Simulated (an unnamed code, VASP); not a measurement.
# Cross-check of GaAs between VASP and the unnamed code, part 2 of 2

One calculation is typed for both programs; each brings its own data sets. How far apart do they land? The cell is taken from a series of runs on this material, whose earlier steps may have relaxed, scaled, displaced or heated it; both programs get it as it stands.

VASP 6.6.1 and the unnamed code.

So far: Starting point; VASP: zone-centre phonons, PBE.

### Step 3. The unnamed code: zone-centre phonons, PBE

Level of this step: the unnamed code beside VASP: Kohn-Sham DFT, plane waves, PBE (unnamed code).

The unnamed code runs on its PAW soft_1 files.

The same cell, functional, mesh and smearing now go to the unnamed code, which takes its cutoff from its data sets.

The input, input.yaml:

```yaml
crystal:
  lattice:
    - [0.0578085465, 2.9300565211, 2.8247582938]
    - [2.9300565211, 0.0578085465, 2.8247582938]
    - [2.9878650676, 2.9878650676, -1.0e-10]
  atoms:
    - { symbol: Ga, position: [-0.0024264945, -0.0024264945, 0.0024264945] }
    - { symbol: As, position: [0.7524264945, 0.7524264945, 0.7475735055] }
kpoints:
  mp_grid: { grid: [12, 12, 12] }
hamiltonian:
  xc: pbe
  pseudopotentials: { kind: paw, paw: { folder: soft_1 } }
scf:
  occupations: { method: gaussian, width: 0.02 }
output:
  eigenvalues: true
phonons:
  method: dfpt
```

The run is started by

```
dft run input.yaml --threads 4 --pin off --max-ram 10240MiB --backend cpu --events-out ev --progress --plain --runs-dir out
```

Numbers of over 12 decimals in the logs are rounded to 6 here.

Output:

```text
zone centre: on kpoints.mp_grid the ground state, and the responses unless they are solved on pairs of k-points, stand on 476 of the mesh's 1728 k-points, reduced under 2 symmetry operations, with k and −k counted as one. Each operation leaves every solved displacement unchanged or reverses it
Engine: dft, aarch64-unknown-linux-gnu
Pseudopotentials: kind: paw
Pseudopotential: Ga, paw, valence charge 13, recommended cutoff 420 eV (normal), soft_1/Ga.paw
Pseudopotential: As, paw, valence charge 15, recommended cutoff 420 eV (normal), soft_1/As.paw
Functional definition: PBE
  parameter kappa = 0.804
  parameter beta = 0.066725
  exchange = pbe_x(kappa = kappa, mu = beta*pi^2/3)
  correlation = pbe_c(beta = beta)
Crystal: 2 atoms, lattice volume = 48.484 Å³
Basis set: ecut = 420 eV, 937 PW (Γ), exchange–correlation on 60×60×60 points (8 copies of the dense FFT grid, shifted against one another)
Bands: 18, of which v1, the nominal top of the filled ones, is band 14 counted from 1 (13 counted from 0)
Symmetry: 4 space group operations
k-points: 476 of 1728 (irreducible under 2 space group operations, time reversal used)
Non-local potential: Ga, projectors of the file, l = 0: 2, l = 1: 2, l = 2: 3, l = 3: 1
Non-local potential: As, projectors of the file, l = 0: 2, l = 1: 2, l = 2: 3, l = 3: 1
PAW form: soft (Blöchl's): semilocal exchange-correlation on the pseudo side does not see the compensation charge
PAW one-centre angular grid: Ga, 590 points (default); XC on 64 Gauss nodes
PAW one-centre angular grid: As, 590 points (default); XC on 64 Gauss nodes
Initial density: superposition of atomic densities (chi_scale 0.1, normalization cell, long waves kept (reshape's long-wave potential 0.00 eV rms))
Initial wavefunctions: pseudopotential atomic-orbital guess
Functional: x = pbe(κ = 0.804, μ = 0.219515), c = pbe(β = 0.066725)
SCF iter   1: F=—  HF=-8639.932511 eV  |F-HF|=—  |Δ(HF+E_count)|=         —  Δρ=4.13e-2  dr2=4.53e-1  ethr=3.10e-3  ⟨swp⟩=6.0  Hψ=40190  notcnv=0
preconditioner: auto → none  [insulator: Δε(μ)=0.134 eV  Ē_g=15.403 eV  σ=0.020 eV  W_gap=1.00  n_scr=14 (ndim 8)  ℏωp=22.6 eV  f_vac=0.008  D(μ)=0.00/eV (n_scr^D=0)  ε∞_Penn≈3.2]
SCF iter   2: F=—  HF=-8639.864434 eV  |F-HF|=—  |Δ(HF+E_count)|=   6.81e-2  Δρ=1.75e-2  dr2=8.37e-2  ethr=1.62e-3  ⟨swp⟩=2.0  Hψ=14280  notcnv=0
SCF iter   3: F=—  HF=-8639.859796 eV  |F-HF|=—  |Δ(HF+E_count)|=   4.64e-3  Δρ=6.06e-3  dr2=1.19e-2  ethr=2.99e-4  ⟨swp⟩=2.0  Hψ=14759  notcnv=0
SCF iter   4: F=—  HF=-8639.850541 eV  |F-HF|=—  |Δ(HF+E_count)|=   9.26e-3  Δρ=8.32e-4  dr2=1.19e-4  ethr=4.25e-5  ⟨swp⟩=3.0  Hψ=15774  notcnv=0
SCF iter   5: F=—  HF=-8639.850624 eV  |F-HF|=—  |Δ(HF+E_count)|=   8.36e-5  Δρ=2.36e-4  dr2=1.83e-5  ethr=4.23e-7  ⟨swp⟩=2.0  Hψ=15232  notcnv=0
SCF iter   6: F=—  HF=-8639.850628 eV  |F-HF|=—  |Δ(HF+E_count)|=   4.16e-6  Δρ=6.08e-5  dr2=1.28e-6  ethr=6.54e-8  ⟨swp⟩=2.0  Hψ=15232  notcnv=0
SCF iter   7: F=—  HF=-8639.850629 eV  |F-HF|=—  |Δ(HF+E_count)|=   5.35e-7  Δρ=1.09e-5  dr2=4.29e-8  ethr=4.59e-9  ⟨swp⟩=2.0  Hψ=15232  notcnv=0
SCF iter   8: F=—  HF=-8639.850629 eV  |F-HF|=—  |Δ(HF+E_count)|=   7.05e-8  Δρ=1.92e-6  dr2=1.45e-9  ethr=1.53e-10  ⟨swp⟩=2.0  Hψ=15233  notcnv=0
SCF iter   9: F=—  HF=-8639.850629 eV  |F-HF|=—  |Δ(HF+E_count)|=   1.70e-9  Δρ=5.72e-7  dr2=1.37e-10  ethr=5.18e-12  ⟨swp⟩=2.0  Hψ=15232  notcnv=0
SCF iter  10: F=-8639.850629 eV  HF=-8639.850629 eV  |F-HF|=7.28e-12  |Δ(HF+E_count)|=  4.98e-10  Δρ=1.17e-7  dr2=9.73e-12  ethr=1.00e-12  ⟨swp⟩=4.0  Hψ=40929  notcnv=0
SCF 1 converged in 10 iterations: F = -8639.850629 eV  dr2 = 9.73e-12
  greatest PAW one-centre occupation: 0.999 electrons in one spin orbital (limit 2), on the As atom at site 1 (counted from 0), in its partial waves of l = 2
DFPT response loops at Γ: preconditioner auto → Kerker (q_TF=auto, 2.490 Å⁻¹) (partly filled bands, converged f_vac=0.097); β = 1.00, the filter's whole step (`scf.mixing.beta` (0.50) is not read by the response loops under this deck's `scf.mixing.preconditioner`; to damp them name `kerker` or `kerker_dos`, under which they read `scf.mixing.beta`, and type it under 1.00, their step now; both keys bind the ground state too); Broyden in place of MSR1
SCF converged after 10 iterations
Free energy (F): -8639.850629 eV
Harris-Foulkes:  -8639.850629 eV  (|F-HF|=7.28e-12)
Internal energy: -8639.850629 eV  (E = F + TS)
E sigma→0 (E₀):  -8639.850629 eV
Fermi energy:    7.125488 eV
--- Per-component energies (eV) ---
  E_band       = -341.091506
  E_kinetic    = 208.038286
  E_local      = -3759.090734  (includes V_loc(G=0)·N_el)
  E_nonlocal   = -486.602600
  E_hartree    = 2171.977871
  E_xc         = -133.061601
  E_vxc        = -128.815883  (∫ρ·V_xc dr)
  E_paw        = -4004.547236  (= ΣΔE_a)
  E_vpaw       = -518.576100  (= ΣTr[D̂ρ^β])
  E_aug_tail   = -0.000194  (compensation charges beyond the density's cutoff)
  E_ewald      = -2636.564421
  E_smearing   = -0.000000  (= −TS)
  E_closure    = 0.000000  (closes the sum)
  Σ components = -8639.850629   (vs F -8639.850629, Δ=0.00e0)
--- Band table (eV; the first three rows and the last of 476) ---
  k-point 0: bands = [... 10 lower, -5.2225, 6.8515, 6.9339, 7.0712, 7.1798, 10.5883, 10.7115, 10.9767]
  k-point 1: bands = [... 10 lower, -5.1515, 5.6097, 6.9571, 6.9679, 8.0275, 10.6957, 10.8775, 11.1158]
  k-point 2: bands = [... 10 lower, -4.9449, 4.2329, 6.7197, 6.7536, 8.4446, 11.0201, 11.4200, 11.5546]
  k-point 475: bands = [... 10 lower, -2.9515, 0.6613, 4.2484, 4.6394, 8.2181, 8.7719, 16.5616, 16.7533]
--- Phonons (Γ-DFPT): 4 representative perturbations + reference, on 476 of 1728 k-points (Σ response iterations 12) ---
  k mesh reduced under 2 symmetry operations, with k and −k counted as one. Each operation leaves every solved displacement unchanged or reverses it
  ASR residual: 3.017e-5 → 0.000e0 eV/Å²; symmetrization residual: 6.010e-6 eV/Å²
  ASR residual per site (eV/Å²): 1.36e-5 3.02e-5
  Γ frequencies (cm⁻¹): 0.00 0.00 0.00 235.38 244.73 249.79
  non-analytic LO–TO correction: not included (Born effective charges unavailable; polar crystals: no LO–TO splitting at Γ)
```

Wall time 50 s (4 threads of Arm Neoverse V2, shared host); peak memory 1.4 GiB.

### Step 4. Side by side

Known differences besides the potentials themselves: the data sets hold 28 valence electrons in the unnamed code (on its PAW soft_1 files) and 18 in VASP; the cutoff is 420 eV in the unnamed code and 500 eV in VASP. Total energies have different zeros and are not compared.

Compared:

| quantity | unnamed code | VASP | difference |
| --- | --- | --- | --- |
| optical mode 1 (cm⁻¹) | 235.4 | 236.2 | -0.35 % |
| optical mode 2 (cm⁻¹) | 244.7 | 245.5 | -0.32 % |
| optical mode 3 (cm⁻¹) | 249.8 | 250.4 | -0.23 % |

Modes are paired by rising frequency, not by their patterns, so a pair may set unlike modes beside each other; they are those without the splitting of longitudinal modes.

### Step 5. What came out

```
r.m.s. difference of the optical zone-centre modes, each program's sorted by frequency (zone-centre phonons, PBE) : 0.74 cm⁻¹
```

**Reading.** The r.m.s. difference of the optical zone-centre modes, each program's sorted by frequency is 0.74 cm⁻¹ (zone-centre phonons, PBE). The data sets hold unlike numbers of valence electrons (28 in the unnamed code and 18 in VASP), so part of the differences may come from the potentials. How closely two codes agree says nothing of how well the functional describes the real material.

[Lines on the potential files, build, host, timing and source positions are cut from VASP's logs without a mark.]

[Logs are printed without paths, hosts, clocks, repeated set-up lines and the standing remarks that a program may print on its own settings, such as how far it seeks lower states.]

[Hosts, paths, dates, database ids (printed as entryN), source tags and the programs' standing remarks are cut or masked in the printed files.]

[VASP runs that did not converge can be left out without a line of their own.]
